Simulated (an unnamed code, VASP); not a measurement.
## HfS2: VASP beside the unnamed code

One calculation is typed for both programs; each brings its own data sets. How far apart do they land? The cell is taken from a series of runs on this material, whose earlier steps may have relaxed, scaled, displaced or heated it; both programs get it as it stands.

Calculated with the unnamed code; plane waves, with VASP 6.6.1 beside it; PBEsol.

**1. Starting point**

Symmetry: P-3m1, No. 164, trigonal system. The conventional cell has a = 3.597 Å, b = 3.597 Å, c = 6.023 Å, α = 90.00°, β = 90.00°, γ = 120.00°. Nearest to Hf lie 6 S at 2.53 Å. S has 3 Hf at 2.53 Å nearest. Farther neighbours and most contacts between anions are not listed.

**2. VASP: zone-centre phonons, PBEsol**

Second derivatives magnify differences that forces hide, and they need a tight electronic threshold.

Lines of VASP's logs that name or quote its potential files are left out.

INCAR reads:

```
SYSTEM = HfS2
PREC = Accurate
ENCUT = 500
EDIFF = 1E-08
NELM = 120
ISMEAR = 0
SIGMA = 0.01
LREAL = .FALSE.
ALGO = Normal
GGA = PS
NBANDS = 17
LASPH = .TRUE.
LORBIT = 11
LWAVE = .FALSE.
LCHARG = .FALSE.
ISIF = 2
IBRION = 8
LEPSILON = .TRUE.
GGA_COMPAT = .FALSE.
EFERMI = MIDGAP
KPAR = 2
```

POSCAR reads:

```
HfS2
1.0
    3.5969008630      0.0000000000      0.0000000000
   -1.7984504315      3.1150075222      0.0000000000
    0.0000000000      0.0000000000      6.0234183383
Hf S
1 2
Direct
    0.0000000000      0.0000000000      0.0000000000
    0.6666666667      0.3333333333      0.7599985701
    0.3333333333      0.6666666667      0.2400014299
```

KPOINTS reads:

```
Automatic mesh
0
Gamma
9 9 4
0 0 0
```

Potentials, in the order of the species: Hf_pv and S (PBE family, release 64).

Command:

```sh
mpirun -np 2 vasp_std
```

Numbers of over 12 decimals in the logs are rounded to 6 here.

What it wrote:

```text
[banner, memory and clock lines left out]
running    2 mpi-ranks, on    1 nodes
 distrk:  each k-point on    1 cores,    2 groups
 distr:  one band on    1 cores,    1 groups

 POSCAR found type information on POSCAR HfS
 POSCAR found :  2 types and       3 ions
|                                                                             |
|               ----> ADVICE to this user running VASP <----                  |
|                                                                             |
|     You enforced a specific xc type in the INCAR file but a different       |
|     [... a line on the potential file left out ...]
|     I HOPE YOU KNOW WHAT YOU ARE DOING!                                     |
|                                                                             |

 LDA part: xc-table for (Slater+PW92), standard interpolation
 POSCAR, INCAR and KPOINTS ok, starting setup
 FFT: planning ... GRIDC
 FFT: planning ... GRID_SOFT
 FFT: planning ... GRID
 WAVECAR not read
 entering main loop
       N       E                     dE             d eps       ncg     rms          rms(c)
DAV:   1     0.915614794632E+02    0.91561E+02   -0.10821E+04  1462   0.112E+03
DAV:   2    -0.204280858432E+02   -0.11199E+03   -0.10946E+03  1982   0.240E+02
DAV:   3    -0.256358331259E+02   -0.52077E+01   -0.51939E+01  1870   0.461E+01
DAV:   4    -0.257006901477E+02   -0.64857E-01   -0.64829E-01  2054   0.598E+00
DAV:   5    -0.257020288510E+02   -0.13387E-02   -0.13386E-02  2006   0.791E-01    0.521E+01
DAV:   6    -0.241845327968E+02    0.15175E+01   -0.41008E+00  1698   0.989E+00    0.378E+01
DAV:   7    -0.241293992439E+02    0.55134E-01   -0.16553E+00  1957   0.743E+00    0.322E+00
DAV:   8    -0.240670076139E+02    0.62392E-01   -0.27483E-01  1717   0.305E+00    0.193E+00
DAV:   9    -0.240641529125E+02    0.28547E-02   -0.30036E-02  1925   0.102E+00    0.699E-01
DAV:  10    -0.240642502667E+02   -0.97354E-04   -0.27959E-03  1837   0.287E-01    0.314E-01
DAV:  11    -0.240643014902E+02   -0.51223E-04   -0.19857E-04  1961   0.898E-02    0.250E-01
DAV:  12    -0.240642836598E+02    0.17830E-04   -0.65383E-05  1743   0.441E-02    0.233E-02
DAV:  13    -0.240642860764E+02   -0.24166E-05   -0.62028E-06  1900   0.152E-02    0.788E-03
DAV:  14    -0.240642862717E+02   -0.19522E-06   -0.38480E-07  1943   0.373E-03    0.421E-03
DAV:  15    -0.240642863134E+02   -0.41796E-07   -0.11387E-07  1947   0.192E-03    0.158E-03
DAV:  16    -0.240642863315E+02   -0.18012E-07   -0.16937E-08  1518   0.743E-04    0.114E-03
DAV:  17    -0.240642863254E+02    0.60529E-08   -0.90260E-10   982   0.200E-04
   1 F= -.24064286E+02 E0= -.24064286E+02  d E =0.000000E+00
 Linear response reoptimize wavefunctions to high precision
DAV:   1    -0.240642863225E+02    0.29165E-08   -0.41904E-10  1400   0.118E-04
DAV:   2    -0.240642863225E+02   -0.43201E-10   -0.35076E-11   847   0.427E-05
 Linear response G [H, r] |phi>, progress :
  Direction:   1
       N       E                     dE             d eps       ncg     rms
RMM:   1    -0.747815042281E+02   -0.74782E+02    0.12598E+03  1828   0.220E+02
RMM:   2    -0.876139783068E+02   -0.12832E+02   -0.62996E+01  2925   0.375E+01
RMM:   3    -0.878079832847E+02   -0.19400E+00   -0.44544E+00  3046   0.978E+00
RMM:   4    -0.877776615743E+02    0.30322E-01   -0.31038E-01  3166   0.263E+00
RMM:   5    -0.877766344986E+02    0.10271E-02   -0.42555E-02  3356   0.738E-01
RMM:   6    -0.877765766649E+02    0.57834E-04   -0.36582E-03  3236   0.202E-01
RMM:   7    -0.877765965376E+02   -0.19873E-04    0.62816E-04  3292   0.610E-02
RMM:   8    -0.877765965305E+02    0.71192E-08    0.17765E-04  3308   0.192E-02
RMM:   9    -0.877765938137E+02    0.27168E-05   -0.14947E-04  3279   0.753E-03
RMM:  10    -0.877765902862E+02    0.35275E-05    0.16360E-04  3168   0.429E-03
RMM:  11    -0.877765901294E+02    0.15679E-06   -0.18057E-04  3107   0.334E-03
RMM:  12    -0.877765908164E+02   -0.68696E-06    0.34461E-05  3012   0.309E-03
RMM:  13    -0.877765918102E+02   -0.99381E-06   -0.18531E-04  2928   0.304E-03
RMM:  14    -0.877765919249E+02   -0.11475E-06    0.18313E-05  2829   0.302E-03
RMM:  15    -0.877765919095E+02    0.15466E-07   -0.13692E-04  2769   0.301E-03
 Linear response G [H, r] |phi>, progress :
  Direction:   2
       N       E                     dE             d eps       ncg     rms
RMM:   1    -0.751721886173E+02   -0.75172E+02    0.12407E+03  1820   0.219E+02
RMM:   2    -0.903941215909E+02   -0.15222E+02   -0.62040E+01  2932   0.372E+01
RMM:   3    -0.905358955905E+02   -0.14177E+00   -0.41891E+00  3058   0.956E+00
RMM:   4    -0.905205349741E+02    0.15361E-01   -0.28294E-01  3141   0.250E+00
RMM:   5    -0.905215387495E+02   -0.10038E-02   -0.41823E-02  3308   0.737E-01
RMM:   6    -0.905217700557E+02   -0.23131E-03   -0.37416E-03  3229   0.208E-01
[...]
Direction:   2
       N       E                     dE             d eps       ncg     rms          rms(c)
RMM:   1    -0.188462725869E+01   -0.18846E+01   -0.11527E+01  7287   0.572E+00
RMM:   2    -0.201690490955E+01   -0.13228E+00   -0.60533E-02  5628   0.969E-01    0.282E+00
RMM:   3    -0.191161010837E+01    0.10529E+00   -0.19380E-01  5724   0.177E+00    0.166E+00
RMM:   4    -0.194870508458E+01   -0.37095E-01   -0.13797E-01  6078   0.156E+00    0.605E-01
[...]
RMM:  17    -0.813590272974E+00    0.72542E-09    0.50837E-07  1529   0.229E-04    0.348E-06
 change of polarisation eV/A/(eV/A) component  3 :     0.054    -0.174     1.500
 dielectric tensor                  component  3 :     0.146    -0.466     5.022
 Linear response DOF=           4
 Linear response progress:
  Degree of freedom:   1/  4
       N       E                     dE             d eps       ncg     rms          rms(c)
RMM:   1    -0.221982444205E+00   -0.22198E+00    0.37579E+00  3635   0.119E+01
RMM:   2    -0.223614550697E+00   -0.16321E-02   -0.37105E-02  4980   0.127E+00    0.513E-01
RMM:   3    -0.222976117976E+00    0.63843E-03   -0.16183E-03  6535   0.203E-01    0.221E-01
RMM:   4    -0.222511573616E+00    0.46454E-03   -0.15659E-04  6772   0.735E-02    0.140E-01
RMM:   5    -0.222084699238E+00    0.42687E-03   -0.41807E-05  6708   0.428E-02    0.124E-02
RMM:   6    -0.222056776786E+00    0.27922E-04   -0.36352E-06  7023   0.101E-02    0.440E-03
RMM:   7    -0.222064711139E+00   -0.79344E-05   -0.17348E-06  6823   0.419E-03    0.449E-03
RMM:   8    -0.222060658063E+00    0.40531E-05    0.10665E-06  7172   0.150E-03    0.114E-03
RMM:   9    -0.222060523598E+00    0.13446E-06    0.69011E-07  7527   0.565E-04    0.101E-04
RMM:  10    -0.222060492179E+00    0.31420E-07    0.46564E-07  7624   0.255E-04    0.657E-05
RMM:  11    -0.222060520708E+00   -0.28530E-07    0.25504E-07  7581   0.160E-04    0.321E-05
RMM:  12    -0.222060462082E+00    0.58626E-07    0.14505E-07  7651   0.115E-04    0.791E-06
RMM:  13    -0.222060434640E+00    0.27442E-07    0.77691E-08  7805   0.956E-05    0.271E-06
RMM:  14    -0.222060426213E+00    0.84265E-08    0.33023E-08  7499   0.859E-05    0.236E-06
 first order change of Fermi-energy   0.74501E-04
 force on displaced ion       1 direction 1 :  -3.889   0.000   0.000
 Born effective charge ion    1 direction 1 :   6.911   0.000   0.000
 Linear response progress:
  Degree of freedom:   2/  4
       N       E                     dE             d eps       ncg     rms          rms(c)
RMM:   1    -0.253225584203E+00   -0.25323E+00    0.37449E+00  1677   0.119E+01
RMM:   2    -0.256069443993E+00   -0.28439E-02   -0.38870E-02  2284   0.129E+00    0.466E-01
RMM:   3    -0.254936421059E+00    0.11330E-02   -0.20459E-03  2836   0.232E-01    0.227E-01
RMM:   4    -0.254326333610E+00    0.61009E-03   -0.22190E-04  3028   0.796E-02    0.153E-01
RMM:   5    -0.253803536485E+00    0.52280E-03   -0.15126E-04  3031   0.673E-02    0.192E-02
RMM:   6    -0.253809135685E+00   -0.55992E-05   -0.27014E-05  3115   0.168E-02    0.114E-02
RMM:   7    -0.253855649906E+00   -0.46514E-04   -0.22979E-06  2955   0.102E-02    0.633E-03
RMM:   8    -0.253843957690E+00    0.11692E-04   -0.23829E-06  2994   0.418E-03    0.361E-03
RMM:   9    -0.253844713114E+00   -0.75542E-06   -0.12818E-06  3348   0.148E-03    0.138E-03
RMM:  10    -0.253846303254E+00   -0.15901E-05   -0.26327E-07  2998   0.855E-04    0.192E-04
RMM:  11    -0.253846155098E+00    0.14816E-06    0.24794E-06  3199   0.368E-04    0.326E-04
RMM:  12    -0.253845877921E+00    0.27718E-06    0.12179E-06  3431   0.203E-04    0.775E-05
RMM:  13    -0.253845902244E+00   -0.24323E-07    0.40496E-07  3393   0.144E-04    0.259E-05
RMM:  14    -0.253845864692E+00    0.37553E-07    0.41514E-07  3595   0.118E-04    0.910E-06
RMM:  15    -0.253845867596E+00   -0.29042E-08    0.12834E-07  3474   0.108E-04    0.437E-06
RMM:  16    -0.253845865841E+00    0.17549E-08    0.33696E-08  3380   0.101E-04    0.290E-06
 first order change of Fermi-energy   0.41543E-04
 force on displaced ion       1 direction 3 :   0.000   0.000 -16.208
 Born effective charge ion    1 direction 3 :   0.000   0.000   1.794
 Linear response progress:
  Degree of freedom:   3/  4
       N       E                     dE             d eps       ncg     rms          rms(c)
RMM:   1    -0.102996785084E+00   -0.10300E+00    0.24125E-02 13709   0.193E+00
RMM:   2    -0.103794090294E+00   -0.79731E-03   -0.26312E-03  9264   0.322E-01    0.484E-01
RMM:   3    -0.104182700743E+00   -0.38861E-03   -0.38577E-04  9545   0.103E-01    0.284E-01
RMM:   4    -0.104847174511E+00   -0.66447E-03   -0.32031E-04  9478   0.892E-02    0.261E-02
RMM:   5    -0.104671235632E+00    0.17594E-03   -0.21840E-05  9837   0.240E-02    0.134E-02
RMM:   6    -0.104658450461E+00    0.12785E-04   -0.14397E-06 10405   0.619E-03    0.661E-03
RMM:   7    -0.104687507408E+00   -0.29057E-04   -0.58716E-07  9643   0.350E-03    0.176E-03
RMM:   8    -0.104674885613E+00    0.12622E-04   -0.91095E-08  9260   0.147E-03    0.694E-04
RMM:   9    -0.104676664748E+00   -0.17791E-05    0.28155E-08 10693   0.420E-04    0.140E-04
RMM:  10    -0.104676904785E+00   -0.24004E-06    0.76355E-08 10952   0.158E-04    0.396E-05
RMM:  11    -0.104676883691E+00    0.21094E-07    0.35242E-08 11596   0.104E-04    0.112E-05
RMM:  12    -0.104676896175E+00   -0.12484E-07   -0.19168E-08 11496   0.852E-05    0.120E-05
RMM:  13    -0.104676943404E+00   -0.47230E-07    0.22433E-08 11875   0.817E-05    0.160E-05
RMM:  14    -0.104676934770E+00    0.86344E-08    0.35096E-08 11685   0.803E-05    0.909E-06
 first order change of Fermi-energy  -0.12813E+00
 force on displaced ion       2 direction 1 :  -4.882  -0.001  -0.001
 Born effective charge ion    2 direction 1 :  -3.497   0.000   0.000
 Linear response progress:
  Degree of freedom:   4/  4
       N       E                     dE             d eps       ncg     rms          rms(c)
RMM:   1    -0.126003262554E+00   -0.12600E+00    0.26061E-02  3544   0.190E+00
RMM:   2    -0.125214600125E+00    0.78866E-03   -0.26620E-03  2403   0.319E-01    0.598E-01
RMM:   3    -0.125371375401E+00   -0.15678E-03   -0.62945E-04  2483   0.998E-02    0.321E-01
RMM:   4    -0.125619524906E+00   -0.24815E-03   -0.17326E-04  2605   0.485E-02    0.713E-02
RMM:   5    -0.125617046576E+00    0.24783E-05   -0.62864E-06  2617   0.158E-02    0.132E-02
RMM:   6    -0.125591482879E+00    0.25564E-04   -0.28988E-06  2536   0.503E-03    0.691E-03
RMM:   7    -0.125587382442E+00    0.41004E-05   -0.16920E-06  2671   0.227E-03    0.149E-03
RMM:   8    -0.125595099638E+00   -0.77172E-05   -0.20192E-07  2561   0.935E-04    0.471E-04
RMM:   9    -0.125595100676E+00   -0.10375E-08    0.72704E-08  2822   0.302E-04    0.259E-04
 first order change of Fermi-energy  -0.45474E-02
 force on displaced ion       2 direction 3 :   0.000   0.000 -10.195
 Born effective charge ion    2 direction 3 :   0.000   0.000  -0.899
 Born effective charges drift removed
 Linear response finished
```

[end of part 1 of 2]

[Lines on the potential files, build, host, timing and source positions are cut from VASP's logs without a mark.]

[Logs are printed without paths, hosts, clocks, repeated set-up lines and the standing remarks that a program may print on its own settings, such as how far it seeks lower states.]

[Hosts, paths, dates, database ids (printed as entryN), source tags and the programs' standing remarks are cut or masked in the printed files.]

[VASP runs that did not converge can be left out without a line of their own.]
